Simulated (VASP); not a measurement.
# LaAl2Si2 (P-3m1) in VASP: a series of runs, part 2 of 2

VASP 6.6.1.

## (3) Relaxation of cell and atoms, PBEsol

This run uses another cell than the first one, of 21.36 Å³/atom.

INCAR reads:

```
SYSTEM = LaAl2Si2
ALGO = Fast ; EDIFF = 1E-7
EDIFFG = -0.01 ; ENCUT = 600
GGA = PS ; IBRION = 2
ISIF = 3 ; ISMEAR = 0
LASPH = .TRUE. ; LCHARG = .FALSE.
LREAL = .FALSE. ; LWAVE = .FALSE.
NELM = 60 ; NSW = 70
PREC = Accurate ; SIGMA = 0.05
```

KPOINTS reads:

```
k-points
0
G
  9 9 6
  0 0 0
```

POSCAR reads:

```
LaAl2Si2
1.0
    4.2280907136      0.0000000000      0.0000000000
   -2.1140453568      3.6616339675      0.0000000000
    0.0000000000      0.0000000000      6.8976613981
Al Si La
2 2 1
Direct
    0.6666666667      0.3333333333      0.3615557028
    0.3333333333      0.6666666667      0.6384442972
    0.6666666667      0.3333333333      0.7304340914
    0.3333333333      0.6666666667      0.2695659086
    0.0000000000      0.0000000000      0.0000000000
```

Potentials or basis: VASP PAW PBE potentials, release 64 (Al, Si, La).

Command:

```console
$ cat potpaw_PBE.64/Al/POTCAR potpaw_PBE.64/Si/POTCAR potpaw_PBE.64/La/POTCAR > POTCAR
$ mpirun -np 1 vasp_std > vasp.out
```

OUTCAR:

```text
SYSTEM = LaAl2Si2
   EDIFF = 1E-7
   EDIFFG = -0.01
   ENCUT = 600
   GGA = PS
   IBRION = 2
   ISIF = 3
   ISMEAR = 0
   LASPH = .TRUE.
   LREAL = .FALSE.
   NELM = 60
   NSW = 70
   PREC = Accurate

 ion  position               nearest neighbor table
   1  0.667  0.333  0.362-   4 2.52   4 2.52   4 2.52   3 2.54   2 3.10   2 3.10   2 3.10   5 3.49
                             5 3.49   5 3.49
   2  0.333  0.667  0.638-   3 2.52   3 2.52   3 2.52   4 2.54   1 3.10   1 3.10   1 3.10   5 3.49
                             5 3.49   5 3.49
   3  0.667  0.333  0.730-   2 2.52   2 2.52   2 2.52   1 2.54   5 3.07   5 3.07   5 3.07
   4  0.333  0.667  0.270-   1 2.52   1 2.52   1 2.52   2 2.54   5 3.07   5 3.07   5 3.07
   5  0.000  0.000  0.000-   3 3.07   4 3.07   3 3.07   4 3.07   3 3.07   4 3.07   1 3.49   2 3.49
                             2 3.49   1 3.49   1 3.49   2 3.49

  LATTYP: Found a hexagonal cell.
 ALAT       =     4.2280907136
 C/A-ratio  =     1.6313891696

  Lattice vectors:

 A1 = (   4.2280907136,   0.0000000000,   0.0000000000)
 A2 = (  -2.1140453568,   3.6616339675,   0.0000000000)
 A3 = (   0.0000000000,   0.0000000000,   6.8976613981)

Analysis of symmetry for initial positions (statically):
=====================================================================
 Subroutine PRICEL returns:
 Original cell was already a primitive cell.

 Routine SETGRP: Setting up the symmetry group for a
 hexagonal supercell.

 Subroutine GETGRP returns: Found 12 space group operations
 (whereof 12 operations were pure point group operations)
 out of a pool of 24 trial point group operations.

The static configuration has the point symmetry D_3d.

Analysis of symmetry for dynamics (positions and initial velocities):
=====================================================================
 Subroutine PRICEL returns:
 Original cell was already a primitive cell.

 Routine SETGRP: Setting up the symmetry group for a
 hexagonal supercell.

 Subroutine GETGRP returns: Found 12 space group operations
[... 141 lines left out ...]
 non-spin polarized calculation
 RMM-DIIS sequential band-by-band and
 Gauss-broadening in eV      SIGMA  =   0.05
  energy-cutoff  :      600.00
  volume of cell :      106.79
 maximum number of plane-waves:      3616
 NGX is ok and might be reduce to    36
   NGX = 17   NGY = 17   NGZ = 27

--------------------------------------- Ionic step        1  -------------------------------------------

 number of electron      25.0000000 magnetization

 Free energy of the ion-electron system (eV)
  ---------------------------------------------------
  ext. energy  EPLUGINS =         0.00000000
  ---------------------------------------------------
  free energy    TOTEN  =       -27.13505290 eV

  energy without entropy =      -27.13263979  energy(sigma->0) =      -27.13384634

------------------------ aborting loop because EDIFF is reached ----------------------------------------

  FORCE on cell =-STRESS in cart. coord.  units (eV):
  Direction    XX          YY          ZZ          XY          YZ          ZX
  --------------------------------------------------------------------------------------
  -------------------------------------------------------------------------------------
  Total       -0.3325314     -0.3325314     -0.0880414      0.0000000      0.0000000      0.0000000
  in kB       -4.9890995     -4.9890995     -1.3209196      0.0000000      0.0000000      0.0000000
  external PRESSURE =      -3.7663729 kB  Pullay stress =       0.0000000 kB
[... 221 lines left out ...]
--------------------------------------- Ionic step        7  -------------------------------------------

 number of electron      25.0000001 magnetization

 Free energy of the ion-electron system (eV)
  ---------------------------------------------------
  ext. energy  EPLUGINS =         0.00000000
  ---------------------------------------------------
  free energy    TOTEN  =       -27.13710932 eV

  energy without entropy =      -27.13487331  energy(sigma->0) =      -27.13599132

 E-fermi :   7.4944     XC(G=0):  -9.9563

 val. band max:        7.4917552874   @ k =   0.1111  -0.0000   0.3333
 cond. band min:       7.4969496603   @ k =   0.1111  -0.0000   0.1667
 fundamental gap:      0.0051943729
 Fermi energy:         7.4943894869

 k-point     1 :       0.0000    0.0000    0.0000
  band No.  band energies     occupation
      1     -25.0849      2.00000
      2      -9.0893      2.00000
      3      -8.6727      2.00000
      4      -8.6727      2.00000
      5      -3.1753      2.00000
      6      -0.4735      2.00000
[... 433 lines left out ...]
      3      -8.9908      2.00000
      4      -8.7661      2.00000
      5      -2.2570      2.00000
      6      -0.3447      2.00000
[... 8 lines left out ...]
     15       8.8242      0.00000
     16       9.3281      0.00000

 [... further k-points ...]

------------------------ aborting loop because EDIFF is reached ----------------------------------------

  FORCE on cell =-STRESS in cart. coord.  units (eV):
  Direction    XX          YY          ZZ          XY          YZ          ZX
  --------------------------------------------------------------------------------------
  -------------------------------------------------------------------------------------
  Total       -0.0076554     -0.0076554     -0.0016842     -0.0000000      0.0000000      0.0000000
  in kB       -0.1153239     -0.1153239     -0.0253716     -0.0000000      0.0000000      0.0000000
  external PRESSURE =      -0.0853398 kB  Pullay stress =       0.0000000 kB
[... 20 lines left out ...]
  FREE ENERGIE OF THE ION-ELECTRON SYSTEM (eV)
  ---------------------------------------------------
  free  energy   TOTEN  =       -27.1371093231 eV

  energy  without entropy=      -27.1348733098  energy(sigma->0) =      -27.13599132

 reached required accuracy - stopping structural energy minimisation
```

OSZICAR:

```text
N       E                     dE             d eps       ncg     rms          rms(c)
DAV:   1     0.179277193087E+03    0.17928E+03   -0.96556E+03  1984   0.187E+03
DAV:   2     0.888264014008E+01   -0.17039E+03   -0.16892E+03  2816   0.263E+02
DAV:   3    -0.261594970970E+02   -0.35042E+02   -0.34538E+02  3344   0.126E+02
DAV:   4    -0.276201661683E+02   -0.14607E+01   -0.14489E+01  3608   0.268E+01
[... 110 lines left out ...]
RMM:   2    -0.271371121950E+02    0.12430E-04   -0.68594E-05  2852   0.699E-02    0.930E-03
RMM:   3    -0.271371096364E+02    0.25587E-05   -0.21625E-05  2876   0.402E-02    0.299E-03
RMM:   4    -0.271371093805E+02    0.25587E-06   -0.31076E-06  2503   0.156E-02    0.149E-03
RMM:   5    -0.271371093387E+02    0.41771E-07   -0.11269E-06  2160   0.120E-02    0.748E-04
RMM:   6    -0.271371093231E+02    0.15669E-07   -0.45907E-07  1626   0.106E-02
   7 F= -.27137109E+02 E0= -.27135991E+02  d E =-.422762E-04
```

It took 10 min on 1 thread of Intel Xeon 6975P-C (Granite Rapids), shared host; peak memory 0.43 GiB.

What came out:

| Item | Value |
| --- | --- |
| Free energy | -27.1371 eV |
| Relaxed volume | 21.27 Å³/atom |
| Relaxed cell | a = 4.212 Å, b = 4.212 Å, c = 6.922 Å, α = 90.00°, β = 90.00°, γ = 120.00° |
| Space group after relaxing (to 0.1 Å) | P-3m1 (No. 164) |
| Energy gained by relaxing | 0.4 meV/atom |
| Ionic steps | 7 |
| Pressure after relaxing | 0.0 GPa |
| Largest force after relaxing | 0.009 eV/Å |
| Band gap on the k mesh | zero (an odd number of electrons rules out a gap without spin polarisation) |

Forces in eV/Å, atoms in the order of the input:
```
Al   0.000  0.000  0.009
Al   0.000  0.000 -0.009
Si   0.000  0.000  0.006
Si   0.000  0.000 -0.006
La   0.000  0.000  0.000
```

The path:
| step | energy change (eV) | largest force (eV/Å) | pressure (GPa) | volume (Å³) |
| --- | --- | --- | --- | --- |
| 1 | 0.0000 | 0.0753 | -0.38 | 106.79 |
| 2 | -0.0012 | 0.0289 | 0.24 | 106.01 |
| 3 | -0.0012 | 0.0360 | 0.14 | 106.13 |
| 4 | -0.0018 | 0.0241 | 0.08 | 106.22 |
| 5 | -0.0020 | 0.0201 | -0.01 | 106.35 |
| 6 | -0.0020 | 0.0210 | 0.01 | 106.32 |
| 7 | -0.0021 | 0.0088 | -0.01 | 106.36 |

Final structure:
```xyz
5
Lattice="4.2122 0.0000 0.0000 -2.1061 3.6478 0.0000 0.0000 0.0000 6.9218" Properties=species:S:1:pos:R:3 pbc="T T T"
Al    2.1061    1.2159    2.5091
Al    0.0000    2.4319    4.4127
Si    2.1061    1.2159    5.0469
Si    0.0000    2.4319    1.8749
La    0.0000    0.0000    0.0000
```

Caveat: the PAW data sets were made with another functional, which shifts forces and pressure a little; spin-orbit coupling is left out, which moves the levels of the heavy elements.
